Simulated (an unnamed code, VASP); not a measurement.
# AlN: VASP beside the unnamed code, part 2 of 2

Aim: how closely do two programs agree when they are given the same cell, functional and k mesh? The cell is taken from a series of runs on this material, whose earlier steps may have relaxed, scaled, displaced or heated it; both programs get it as it stands.

VASP 6.6.1 and the unnamed code.

So far: Starting point; VASP: zone-centre phonons, PBE, pair 1; the unnamed code: zone-centre phonons, PBE, pair 1; Side by side.

## (5) VASP: zone-centre phonons, PBE, pair 2

Level of this step: PBE; plane waves and PAW (N, Al) (VASP).

Second derivatives magnify differences that forces hide, and they need a tight electronic threshold. The cell compared in this pair holds 20.97 Å³, against 20.83 Å³ for the pair before.

File INCAR:

```
SYSTEM = AlN
PREC = Accurate
ENCUT = 600
EDIFF = 1E-08
NELM = 120
ISMEAR = 0
SIGMA = 0.01
LREAL = .FALSE.
ALGO = Normal
GGA = PE
NBANDS = 10
LORBIT = 11
LWAVE = .FALSE.
LCHARG = .FALSE.
ISIF = 2
IBRION = 8
LASPH = .TRUE.
GGA_COMPAT = .FALSE.
EFERMI = MIDGAP
KPAR = 2
```

File POSCAR:

```
AlN
1.0
   -0.0289691145      2.1641895928      2.2386038861
    2.1641895928     -0.0289691145      2.2386038861
    2.1352204783      2.1352204783      0.0000000000
N Al
1 1
Direct
    0.2517782074      0.2517782074      0.2482217926
    0.9982217926      0.9982217926      0.0017782074
```

File KPOINTS:

```
Automatic mesh
0
Gamma
12 12 12
0 0 0
```

The projector-augmented-wave data sets are N and Al (PBE family, release 64).

Launch:

```console
$ mpirun -np 2 vasp_std
```

Numbers of over 12 decimals in the logs are rounded to 6 here.

The program printed:

```text
[... set-up lines as in an earlier step ...]
 entering main loop
       N       E                     dE             d eps       ncg     rms          rms(c)
DAV:   1     0.149825265362E+02    0.14983E+02   -0.42673E+03  5664   0.756E+02
DAV:   2    -0.160805461107E+02   -0.31063E+02   -0.29883E+02  6838   0.160E+02
DAV:   3    -0.171919032605E+02   -0.11114E+01   -0.11095E+01  6686   0.303E+01
DAV:   4    -0.171978007654E+02   -0.58975E-02   -0.58971E-02  6374   0.227E+00
[...]
DAV:  12    -0.148292217797E+02   -0.15118E-06   -0.74292E-07  6208   0.766E-03    0.254E-03
DAV:  13    -0.148292217772E+02    0.24923E-08   -0.21191E-07  6408   0.299E-03    0.540E-04
DAV:  14    -0.148292217785E+02   -0.12293E-08   -0.12209E-08  3424   0.867E-04
   1 F= -.14829222E+02 E0= -.14829222E+02  d E =0.000000E+00
 Linear response reoptimize wavefunctions to high precision
DAV:   1    -0.148292217779E+02    0.58930E-09   -0.12809E-09  4766   0.314E-04
DAV:   2    -0.148292217779E+02   -0.81855E-11   -0.62518E-11  3126   0.764E-05
 Linear response DOF=           4
 Linear response progress:
[...]
RMM:   8    -0.519593563268E-02   -0.10976E-08    0.10479E-09 29632   0.816E-05    0.282E-05
 first order change of Fermi-energy   0.22317E-04
 force on displaced ion       2 direction 1 : -14.112  -0.357  -0.000
 Linear response progress:
  Degree of freedom:   4/  4
       N       E                     dE             d eps       ncg     rms          rms(c)
RMM:   1    -0.597439701281E-02   -0.59744E-02   -0.26905E-03 13320   0.725E-01
RMM:   2    -0.545864164483E-02    0.51576E-03   -0.29008E-04  8683   0.155E-01    0.864E-02
RMM:   3    -0.536993817820E-02    0.88703E-04   -0.60804E-05  8983   0.563E-02    0.476E-02
RMM:   4    -0.538930361229E-02   -0.19365E-04   -0.49882E-05  8843   0.529E-02    0.902E-03
RMM:   5    -0.539160298708E-02   -0.22994E-05   -0.92327E-07  9118   0.945E-03    0.310E-03
RMM:   6    -0.539021179452E-02    0.13912E-05   -0.34470E-07  9023   0.517E-03    0.530E-04
RMM:   7    -0.538853540471E-02    0.16764E-05   -0.89426E-09  9298   0.936E-04    0.728E-05
RMM:   8    -0.538843440736E-02    0.10100E-06    0.26430E-10  9387   0.126E-04    0.385E-05
RMM:   9    -0.538843088823E-02    0.35191E-08    0.64124E-11  9424   0.427E-05    0.267E-06
 first order change of Fermi-energy  -0.13065E+01
 force on displaced ion       2 direction 3 :  -0.000  -0.000 -14.846
 Linear response finished
```

OUTCAR, selected parts (step 5):

```text
  Total        0.6261427      0.6261427     -0.0414430      0.6690990      0.0000000      0.0000000
  in kB       47.8480092     47.8480092     -3.1669566     51.1306074      0.0000000      0.0000000
  external PRESSURE =      30.8430206 kB  Pullay stress =       0.0000000 kB

 POSITION                                       TOTAL-FORCE (eV/Angst)
 -----------------------------------------------------------------------------------
      1.06761      1.06761      1.12726         0.000000      0.000000      0.000640
      2.13522      2.13522      4.46925        -0.000000     -0.000000     -0.000640
 -----------------------------------------------------------------------------------
    total drift:                                0.000005      0.000005     -0.000052

[... 1 part as in an earlier step ...]

[... 1 further part left out ...]
```

## (6) the unnamed code: zone-centre phonons, PBE, pair 2

The same cell, functional and mesh now go to the unnamed code, which takes its cutoff from its data sets.

The cell is taken from a series of runs on this material, whose earlier steps may have relaxed, scaled, displaced or heated it; both programs get it as it stands.

File input.yaml:

```yaml
crystal:
  lattice:
    - [-0.0289691145, 2.1641895928, 2.2386038861]
    - [2.1641895928, -0.0289691145, 2.2386038861]
    - [2.1352204783, 2.1352204783, 0.0]
  atoms:
    - { symbol: "N", position: [0.2517782074, 0.2517782074, 0.2482217926] }
    - { symbol: Al, position: [-0.0017782074, -0.0017782074, 0.0017782074] }
kpoints:
  mp_grid: { grid: [12, 12, 12] }
hamiltonian:
  xc: pbe
  pseudopotentials: { kind: paw, paw: { folder: soft_1 } }
scf:
  occupations: { method: fixed }
output:
  eigenvalues: true
phonons:
  method: dfpt
```

Launch:

```console
$ dft run input.yaml --threads 4 --pin off --max-ram 10240MiB --backend cpu --events-out ev --progress --plain --runs-dir out
```

The program printed:

```text
[...]
Crystal: 2 atoms, lattice volume = 20.966 Å³
Basis set: ecut = 420 eV, 407 PW (Γ), exchange–correlation on 48×48×48 points (8 copies of the dense FFT grid, shifted against one another)
Bands: 8, of which v1, the nominal top of the filled ones, is band 4 counted from 1 (3 counted from 0)
Symmetry: 4 space group operations
k-points: 476 of 1728 (irreducible under 2 space group operations, time reversal used)
[...]
SCF converged after 9 iterations
Free energy (F): -924.196907 eV
[...]
Internal energy: -924.196907 eV  (E = F + TS)
E sigma→0 (E₀):  -924.196907 eV
Fermi energy:    7.080890 eV
[...]
--- Band table (eV; the first three rows and the last of 476) ---
[...]
ASR residual: 3.832e-5 → 0.000e0 eV/Å²; symmetrization residual: 2.953e-7 eV/Å²
  ASR residual per site (eV/Å²): 1.84e-5 3.83e-5
  Γ frequencies (cm⁻¹): 0.00 0.00 0.00 636.19 652.33 660.91
[...]
```

Elapsed: 6.7 s, on 4 threads of Arm Neoverse V2, shared host; peak memory 0.49 GiB.

## (7) Differences

Compared:

| quantity | unnamed code | VASP | difference |
| --- | --- | --- | --- |
| optical mode 1 (cm⁻¹) | 636.2 | 637.0 | -0.12 % |
| optical mode 2 (cm⁻¹) | 652.3 | 653.4 | -0.16 % |
| optical mode 3 (cm⁻¹) | 660.9 | 661.8 | -0.13 % |

Modes are paired by rising frequency, not by their patterns, so a pair may set unlike modes beside each other; they are those without the splitting of longitudinal modes.

## (8) the unnamed code: zone-centre phonons, PBE, pair 3

Second derivatives magnify differences that forces hide, and they need a tight electronic threshold. The cell compared in this pair holds 21.09 Å³, against 20.97 Å³ for the pair before.

The cell is taken from a series of runs on this material, whose earlier steps may have relaxed, scaled, displaced or heated it; both programs get it as it stands.

input.yaml, the sections that differ from step 6:

```yaml
crystal:
  lattice:
    - [-0.0192456499, 2.1764787106, 2.2266158241]
    - [2.1764787106, -0.0192456499, 2.2266158241]
    - [2.1572330606, 2.1572330606, 0.0]
  atoms:
    - { symbol: "N", position: [0.2511747128, 0.2511747128, 0.2488252872] }
    - { symbol: Al, position: [-0.0011747128, -0.0011747128, 0.0011747128] }
# kpoints, hamiltonian, scf, output, phonons: as in step 6
```

The program printed:

```text
[...]
Crystal: 2 atoms, lattice volume = 21.094 Å³
Basis set: ecut = 420 eV, 411 PW (Γ), exchange–correlation on 48×48×48 points (8 copies of the dense FFT grid, shifted against one another)
Bands: 8, of which v1, the nominal top of the filled ones, is band 4 counted from 1 (3 counted from 0)
Symmetry: 4 space group operations
k-points: 476 of 1728 (irreducible under 2 space group operations, time reversal used)
[...]
SCF converged after 9 iterations
Free energy (F): -924.208145 eV
[...]
Internal energy: -924.208145 eV  (E = F + TS)
E sigma→0 (E₀):  -924.208145 eV
Fermi energy:    6.950348 eV
[...]
--- Band table (eV; the first three rows and the last of 476) ---
[...]
ASR residual: 3.359e-5 → 0.000e0 eV/Å²; symmetrization residual: 9.416e-8 eV/Å²
  ASR residual per site (eV/Å²): 1.14e-5 3.36e-5
  Γ frequencies (cm⁻¹): 0.00 0.00 0.00 635.66 647.27 652.32
[...]
```

Elapsed: 6.8 s, on 4 threads of Arm Neoverse V2, shared host; peak memory 0.49 GiB.

## (9) VASP: zone-centre phonons, PBE, pair 3

The same cell, functional and mesh now go to VASP, with its own data sets.

INCAR is that of step 5.

File POSCAR:

```
AlN
1.0
   -0.0192456499      2.1764787106      2.2266158241
    2.1764787106     -0.0192456499      2.2266158241
    2.1572330606      2.1572330606      0.0000000000
N Al
1 1
Direct
    0.2511747128      0.2511747128      0.2488252872
    0.9988252872      0.9988252872      0.0011747128
```

KPOINTS is that of step 5.

Launch:

```console
$ mpirun -np 2 vasp_std
```

The program printed:

```text
[... set-up lines as in an earlier step ...]
 entering main loop
       N       E                     dE             d eps       ncg     rms          rms(c)
DAV:   1     0.149683775889E+02    0.14968E+02   -0.42182E+03  5680   0.754E+02
DAV:   2    -0.160862486328E+02   -0.31055E+02   -0.29680E+02  6754   0.161E+02
DAV:   3    -0.171920622545E+02   -0.11058E+01   -0.11042E+01  6766   0.304E+01
DAV:   4    -0.171977500861E+02   -0.56878E-02   -0.56874E-02  6372   0.224E+00
[...]
DAV:  12    -0.148404266138E+02   -0.11469E-06   -0.74264E-07  6208   0.764E-03    0.201E-03
DAV:  13    -0.148404266120E+02    0.17991E-08   -0.20213E-07  6412   0.283E-03    0.565E-04
DAV:  14    -0.148404266153E+02   -0.32295E-08   -0.14999E-08  3378   0.926E-04
   1 F= -.14840427E+02 E0= -.14840427E+02  d E =0.000000E+00
 Linear response reoptimize wavefunctions to high precision
DAV:   1    -0.148404266152E+02    0.76739E-10   -0.14541E-09  5800   0.338E-04
DAV:   2    -0.148404266152E+02    0.28990E-11   -0.26859E-11  3110   0.446E-05
 Linear response DOF=           4
 Linear response progress:
[...]
RMM:   8    -0.519293926372E-02   -0.13792E-08   -0.70052E-08 30093   0.835E-05    0.283E-05
 first order change of Fermi-energy   0.21648E-04
 force on displaced ion       2 direction 1 : -13.987  -0.256  -0.000
 Linear response progress:
  Degree of freedom:   4/  4
       N       E                     dE             d eps       ncg     rms          rms(c)
RMM:   1    -0.593320241796E-02   -0.59332E-02   -0.31263E-03 13306   0.719E-01
RMM:   2    -0.539370879381E-02    0.53949E-03   -0.29268E-04  8669   0.155E-01    0.850E-02
RMM:   3    -0.530576015349E-02    0.87949E-04   -0.56785E-05  8977   0.549E-02    0.470E-02
RMM:   4    -0.532252986765E-02   -0.16770E-04   -0.49274E-05  8851   0.531E-02    0.862E-03
RMM:   5    -0.532306409143E-02   -0.53422E-06   -0.10915E-06  9098   0.102E-02    0.240E-03
RMM:   6    -0.532150090765E-02    0.15632E-05   -0.20846E-07  9135   0.411E-03    0.521E-04
RMM:   7    -0.531975214698E-02    0.17488E-05   -0.29673E-09  9297   0.952E-04    0.574E-05
RMM:   8    -0.531969862396E-02    0.53523E-07    0.47130E-10  9421   0.107E-04    0.351E-05
RMM:   9    -0.531969635043E-02    0.22735E-08    0.13576E-10  9434   0.427E-05    0.233E-06
 first order change of Fermi-energy  -0.13115E+01
 force on displaced ion       2 direction 3 :  -0.000  -0.000 -14.462
 Linear response finished
```

From OUTCAR (step 9):

```text
  Total        0.3932884      0.3932884     -0.0411232      0.4354193     -0.0000000     -0.0000000
  in kB       29.8724981     29.8724981     -3.1235382     33.0725777     -0.0000000     -0.0000000
  external PRESSURE =      18.8738193 kB  Pullay stress =       0.0000000 kB

 POSITION                                       TOTAL-FORCE (eV/Angst)
 -----------------------------------------------------------------------------------
      1.07862      1.07862      1.11854         0.000000      0.000000      0.000376
      2.15723      2.15723      4.44800        -0.000000     -0.000000     -0.000376
 -----------------------------------------------------------------------------------
    total drift:                                0.000005      0.000005     -0.000007

[... 1 part as in an earlier step ...]

[... 1 further part left out ...]
```

## (10) Differences

The two programs side by side:

| quantity | unnamed code | VASP | difference |
| --- | --- | --- | --- |
| optical mode 1 (cm⁻¹) | 635.7 | 636.4 | -0.12 % |
| optical mode 2 (cm⁻¹) | 647.3 | 648.3 | -0.16 % |
| optical mode 3 (cm⁻¹) | 652.3 | 653.2 | -0.13 % |

Modes are paired by rising frequency, not by their patterns, so a pair may set unlike modes beside each other; they are those without the splitting of longitudinal modes.

## (11) Results

| Quantity | Value |
| --- | --- |
| r.m.s. difference of the optical zone-centre modes, each program's sorted by frequency (zone-centre phonons, PBE, pair 1) | 0.93 cm⁻¹ |
| r.m.s. difference of the optical zone-centre modes, each program's sorted by frequency (zone-centre phonons, PBE, pair 2) | 0.90 cm⁻¹ |
| r.m.s. difference of the optical zone-centre modes, each program's sorted by frequency (zone-centre phonons, PBE, pair 3) | 0.87 cm⁻¹ |

**Reading.** The r.m.s. difference of the optical zone-centre modes, each program's sorted by frequency is 0.93 cm⁻¹ (zone-centre phonons, PBE, pair 1). 1 further pair of this series is not shown here. Such differences can come from data sets, numerical settings and the points named under the comparisons, not from the functional's error against experiment.

[Lines on the potential files, build, host, timing and source positions are cut from VASP's logs without a mark.]

[Logs are printed without paths, hosts, clocks, repeated set-up lines and the standing remarks that a program may print on its own settings, such as how far it seeks lower states.]

[Hosts, paths, dates, database ids (printed as entryN), source tags and the programs' standing remarks are cut or masked in the printed files.]

[VASP runs that did not converge can be left out without a line of their own.]
